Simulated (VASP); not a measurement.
# TaTc (Pm-3m) in VASP: further runs, part 2 of 3

VASP 6.6.1.

## 3. Relaxation of cell and atoms, r2SCAN

This run uses another cell than the first one, of 15.96 Å³/atom.

The input, POSCAR:

```
TaTc
1.0
    3.1720000000      0.0000000000      0.0000000000
    0.0000000000      3.1720000000      0.0000000000
    0.0000000000      0.0000000000      3.1720000000
Ta Tc
1 1
Direct
    0.0000000000      0.0000000000      0.0000000000
    0.5000000000      0.5000000000      0.5000000000
```

The input, INCAR.step1:

```
SYSTEM = TaTc
ALGO = Normal
EDIFF = 1E-4
ENCUT = 600
GGA = PE
ISMEAR = -1
LASPH = .TRUE.
LCHARG = .FALSE.
LREAL = .FALSE.
LWAVE = .TRUE.
NELM = 100
PREC = Accurate
SIGMA = 0.1
```

The input, INCAR.step2:

```
SYSTEM = TaTc
ALGO = Normal
EDIFF = 1E-7
EDIFFG = -0.01
ENCUT = 600
IBRION = 2
ISIF = 3
ISMEAR = -1
ISTART = 1
LASPH = .TRUE.
LCHARG = .FALSE.
LMIXTAU = .TRUE.
LREAL = .FALSE.
LWAVE = .FALSE.
METAGGA = R2SCAN
NELM = 100
NSW = 80
PREC = Accurate
SIGMA = 0.1
```

The input, KPOINTS:

```
k-points
0
G
  10 10 10
  0 0 0
```

Potentials or basis: VASP PAW PBE potentials, release 64 (Ta_pv, Tc_pv).

The run is started by

```
$ cat potpaw_PBE.64/Ta_pv/POTCAR potpaw_PBE.64/Tc_pv/POTCAR > POTCAR
$ cp INCAR.step1 INCAR
$ mpirun -np 1 vasp_std > vasp.out
$ cp INCAR.step2 INCAR
$ mpirun -np 1 vasp_std > vasp.out
```

OUTCAR:

```text
SYSTEM = TaTc
   EDIFF = 1E-7
   EDIFFG = -0.01
   ENCUT = 600
   IBRION = 2
   ISIF = 3
   ISMEAR = -1
   ISTART = 1
   LASPH = .TRUE.
   LREAL = .FALSE.
   METAGGA = R2SCAN
   NELM = 100
   NSW = 80
   PREC = Accurate

 ion  position               nearest neighbor table
   1  0.000  0.000  0.000-   2 2.75   2 2.75   2 2.75   2 2.75   2 2.75   2 2.75   2 2.75   2 2.75

   2  0.500  0.500  0.500-   1 2.75   1 2.75   1 2.75   1 2.75   1 2.75   1 2.75   1 2.75   1 2.75

  LATTYP: Found a simple cubic cell.
 ALAT       =     3.1720000000

  Lattice vectors:

 A1 = (   3.1720000000,   0.0000000000,   0.0000000000)
 A2 = (   0.0000000000,   3.1720000000,   0.0000000000)
 A3 = (   0.0000000000,   0.0000000000,   3.1720000000)

Analysis of symmetry for initial positions (statically):
=====================================================================
 Subroutine PRICEL returns:
 Original cell was already a primitive cell.

 Routine SETGRP: Setting up the symmetry group for a
 simple cubic supercell.

 Subroutine GETGRP returns: Found 48 space group operations
 (whereof 48 operations were pure point group operations)
 out of a pool of 48 trial point group operations.

The static configuration has the point symmetry O_h .

Analysis of symmetry for dynamics (positions and initial velocities):
=====================================================================
 Subroutine PRICEL returns:
 Original cell was already a primitive cell.

 Routine SETGRP: Setting up the symmetry group for a
 simple cubic supercell.

 Subroutine GETGRP returns: Found 48 space group operations
 (whereof 48 operations were pure point group operations)
 out of a pool of 48 trial point group operations.

The dynamic configuration has the point symmetry O_h .

 Subroutine INISYM returns: Found 48 space group operations
 (whereof 48 operations are pure point group operations),
 and found     1 'primitive' translations

----------------------------------------------------------------------------------------

                                     Primitive cell

  volume of cell :      31.9153

  direct lattice vectors                    reciprocal lattice vectors
     3.172000000  0.000000000  0.000000000     0.315258512  0.000000000  0.000000000
     0.000000000  3.172000000  0.000000000     0.000000000  0.315258512  0.000000000
     0.000000000  0.000000000  3.172000000     0.000000000  0.000000000  0.315258512

  length of vectors
     3.172000000  3.172000000  3.172000000     0.315258512  0.315258512  0.315258512

  position of ions in fractional coordinates (direct lattice)
     0.000000000  0.000000000  0.000000000
     0.500000000  0.500000000  0.500000000

  ion indices of the primitive-cell ions
   primitive index   ion index
                 1           1
                 2           2

----------------------------------------------------------------------------------------

 KPOINTS: k-points

[... 29 lines left out ...]
  0.500000  0.000000  0.000000      3.000000
[... 16 lines left out ...]
  0.200000  0.100000  0.100000     24.000000
  0.300000  0.100000  0.100000     24.000000
 [... further k-points ...]
   k-points           NKPTS =     56   k-points in BZ     NKDIM =     56   number of bands    NBANDS=     16
   number of dos      NEDOS =    301   number of ions     NIONS =      2
   total plane-waves  NPLWV =  21952
   dimension x,y,z NGX =    28 NGY =   28 NGZ =   28
   dimension x,y,z NGXF=    56 NGYF=   56 NGZF=   56
   ions per type =               1   1
   NGX,Y,Z   is equivalent  to a cutoff of  14.67, 14.67, 14.67 a.u.
   NGXF,Y,Z  is equivalent  to a cutoff of  29.35, 29.35, 29.35 a.u.
 SYSTEM =  TaTc
   PREC   = accura    normal or accurate (medium, high low for compatibility)
   ISTART =      1    job   : 0-new  1-cont  2-samecut
   ICHARG =      0    charge: 1-file 2-atom 10-const
   ISPIN  =      1    spin polarized calculation?
   LNONCOLLINEAR =      F non collinear calculations
   LSORBIT =      F    spin-orbit coupling
   LASPH  =      T    aspherical Exc in radial PAW
   ENCUT  =  600.0 eV  44.10 Ry    6.64 a.u.   6.34  6.34  6.34*2*pi/ulx,y,z
   NELM   =    100;   NELMIN=  2; NELMDL=  0     # of ELM steps
   EDIFF  = 0.1E-06   stopping-criterion for ELM
   LREAL  =      F    real-space projection
   EDIFFG = -.1E-01   stopping-criterion for IOM
   NSW    =     80    number of steps for IOM
   IBRION =      2    ionic relax: 0-MD 1-quasi-New 2-CG
   NFREE  =      1    steps in history (QN), initial steepest desc. (CG)
   ISIF   =      3    stress and relaxation
   ISYM   =      2    0-nonsym 1-usesym 2-fastsym
   POTIM  = 0.5000    time-step for ionic-motion
   TEBEG  =    0.0;   TEEND  =   0.0 temperature during run
   PSTRESS=    0.0 pullay stress
   NELECT =      24.0000    total number of electrons
   NUPDOWN=      -1.0000    fix difference up-down
   EMIN   =  10.00;   EMAX   =-10.00  energy-range for DOS
   EFERMI =   0.00;   METHOD = LEGACY
   ISMEAR =    -1;   SIGMA  =   0.10  broadening in eV -4-tet -1-fermi 0-gaus
   EFERMI_NEDOS =   21; number of points for ismear=-14 and -15
   IALGO  =     38    algorithm
   IMIX   =      4    mixing-type and parameters
     AMIX     =   0.40;   BMIX     =  1.00
     AMIX_MAG =   1.60;   BMIX_MAG =  1.00
  volume/ion in A,a.u.               =      15.96       107.69
  Fermi-wavevector in a.u.,A,eV,Ry     =   1.488717  2.813267 30.154286  2.216277
  Thomas-Fermi vector in A             =   2.601716
   LORBIT       =      0    0 simple, 1 ext, 2 COOP (PROOUT), +10 PAW based schemes
   METAGGA = R2SCAN    functional components
   LHFCALC =     F    Hartree Fock is set to
   AEXX    =    0.0000 exact exchange contribution
   IVDW    =     0    specifies the selected vdW correction
   LEPSILON=     F    determine dielectric tensor
   LRPA    =     F    only Hartree local field effects (RPA)
 conjugate gradient relaxation of ions
 non-spin polarized calculation
  energy-cutoff  :      600.00
  volume of cell :       31.92
 maximum number of plane-waves:      1082
 NGX is ok and might be reduce to    28
   NGX = 13   NGY = 13   NGZ = 13

--------------------------------------- Ionic step        1  -------------------------------------------

 number of electron      24.0000002 magnetization

 Free energy of the ion-electron system (eV)
  ---------------------------------------------------
  ext. energy  EPLUGINS =         0.00000000
  ---------------------------------------------------
  free energy    TOTEN  =       -75.69963732 eV

  energy without entropy =      -75.68391087  energy(sigma->0) =      -75.69177410

------------------------ aborting loop because EDIFF is reached ----------------------------------------

  FORCE on cell =-STRESS in cart. coord.  units (eV):
  Direction    XX          YY          ZZ          XY          YZ          ZX
  --------------------------------------------------------------------------------------
  -------------------------------------------------------------------------------------
  Total        0.1172661      0.1172661      0.1172661     -0.0000000     -0.0000000     -0.0000000
  in kB        5.8868583      5.8868583      5.8868583     -0.0000000     -0.0000000     -0.0000000
  external PRESSURE =       5.8868583 kB  Pullay stress =       0.0000000 kB
[... 59 lines left out ...]
--------------------------------------- Ionic step        3  -------------------------------------------

 number of electron      24.0000002 magnetization

 Free energy of the ion-electron system (eV)
  ---------------------------------------------------
  ext. energy  EPLUGINS =         0.00000000
  ---------------------------------------------------
  free energy    TOTEN  =       -75.69975936 eV

  energy without entropy =      -75.68402077  energy(sigma->0) =      -75.69189007

 E-fermi :   9.1633     XC(G=0): -14.4452

 val. band max:        9.1255382482   @ k =   0.5000   0.4000   0.0000
 cond. band min:       9.1773548163   @ k =   0.5000   0.0000   0.0000
 fundamental gap:      0.0518165681
 Fermi energy:         9.1633409473

 k-point     1 :       0.0000    0.0000    0.0000
  band No.  band energies     occupation
      1     -30.8155      2.00000
      2     -30.8155      2.00000
      3     -30.8155      2.00000
      4     -26.4052      2.00000
      5     -26.4052      2.00000
      6     -26.4052      2.00000
[... 433 lines left out ...]
      3     -30.7982      2.00000
      4     -26.6486      2.00000
      5     -26.4532      2.00000
      6     -26.4454      2.00000
[... 8 lines left out ...]
     15      11.1584      0.00000
     16      12.0223      0.00000

 [... further k-points ...]

------------------------ aborting loop because EDIFF is reached ----------------------------------------

  FORCE on cell =-STRESS in cart. coord.  units (eV):
  Direction    XX          YY          ZZ          XY          YZ          ZX
  --------------------------------------------------------------------------------------
  -------------------------------------------------------------------------------------
  Total        0.0020867      0.0020867      0.0020867      0.0000000     -0.0000000      0.0000000
  in kB        0.1045318      0.1045318      0.1045318      0.0000000     -0.0000000      0.0000000
  external PRESSURE =       0.1045318 kB  Pullay stress =       0.0000000 kB
[... 17 lines left out ...]
  FREE ENERGIE OF THE ION-ELECTRON SYSTEM (eV)
  ---------------------------------------------------
  free  energy   TOTEN  =       -75.6997593638 eV

  energy  without entropy=      -75.6840207718  energy(sigma->0) =      -75.69189007

 reached required accuracy - stopping structural energy minimisation
```

OUTCAR.step1:

```text
SYSTEM = TaTc
   EDIFF = 1E-4
   ENCUT = 600
   GGA = PE
   ISMEAR = -1
   LASPH = .TRUE.
   LREAL = .FALSE.
[... 677 lines left out ...]
      0.00000      0.00000      0.00000         0.000000      0.000000      0.000000
      1.58600      1.58600      1.58600         0.000000      0.000000      0.000000
 -----------------------------------------------------------------------------------
    total drift:                                0.000000      0.000000      0.000000

  FREE ENERGIE OF THE ION-ELECTRON SYSTEM (eV)
  ---------------------------------------------------
  free  energy   TOTEN  =       -23.1460482396 eV

  energy  without entropy=      -23.1285133883  energy(sigma->0) =      -23.13728081
```

OSZICAR.step1:

```text
N       E                     dE             d eps       ncg     rms          rms(c)
DAV:   1     0.254403056743E+03    0.25440E+03   -0.15677E+04  1792   0.174E+03
DAV:   2    -0.191870736671E+02   -0.27359E+03   -0.27117E+03  2208   0.456E+02
DAV:   3    -0.242951161284E+02   -0.51080E+01   -0.50774E+01  2184   0.677E+01
DAV:   4    -0.243416068608E+02   -0.46491E-01   -0.46428E-01  2272   0.653E+00
DAV:   5    -0.243421101622E+02   -0.50330E-03   -0.50324E-03  2176   0.591E-01    0.219E+01
DAV:   6    -0.233943550872E+02    0.94776E+00   -0.17299E+00  1904   0.132E+01    0.899E+00
DAV:   7    -0.232258854833E+02    0.16847E+00   -0.16374E+00  2176   0.811E+00    0.287E+00
DAV:   8    -0.231489887942E+02    0.76897E-01   -0.63288E-01  2088   0.472E+00    0.774E-01
DAV:   9    -0.231460076651E+02    0.29811E-02   -0.14160E-02  1896   0.103E+00    0.986E-02
DAV:  10    -0.231460482396E+02   -0.40574E-04   -0.41068E-04  1904   0.168E-01
   1 F= -.23146048E+02 E0= -.23137281E+02  d E =-.175349E-01
```

Wall time 4 min (1 thread of AMD EPYC 9R45 (Zen 5), shared host); peak memory 0.17 GiB.

Results:

```yaml
Free_energy: -75.6998 eV
Relaxed_volume: 15.99 Å³/atom
Relaxed_cell: a = 3.174 Å, b = 3.174 Å, c = 3.174 Å, α = 90.00°, β = 90.00°, γ = 90.00°
Space_group_after_relaxing_to_0.1_Å: Pm-3m (No. 221)
Energy_gained_by_relaxing: 0.1 meV/atom
Ionic_steps: 3
Pressure_after_relaxing: 0.0 GPa
Band_gap_on_the_k_mesh: zero (bands 12 and 13 overlap by 1.72 eV)
```

Step by step:
```csv
step,energy change (eV),largest force (eV/Å),pressure (GPa),volume (Å³)
1,0.0000,0.0000,0.59,31.92
2,0.0010,0.0000,-1.69,32.19
3,-0.0001,0.0000,0.01,31.98
```

Final structure:
```
CELL_PARAMETERS angstrom
3.17424 0.00000 0.00000
0.00000 3.17424 0.00000
0.00000 0.00000 3.17424
ATOMIC_POSITIONS crystal
Ta 0.00000 0.00000 0.00000
Tc 0.50000 0.50000 0.50000
```

Caveat: the PAW data sets were made with another functional, which shifts forces and pressure a little; spin-orbit coupling is left out, which moves the levels of the heavy elements.

(Continued in part 3 of 3.)

The gap in the log of VASP goes by the Fermi energy; the results here count the filled bands.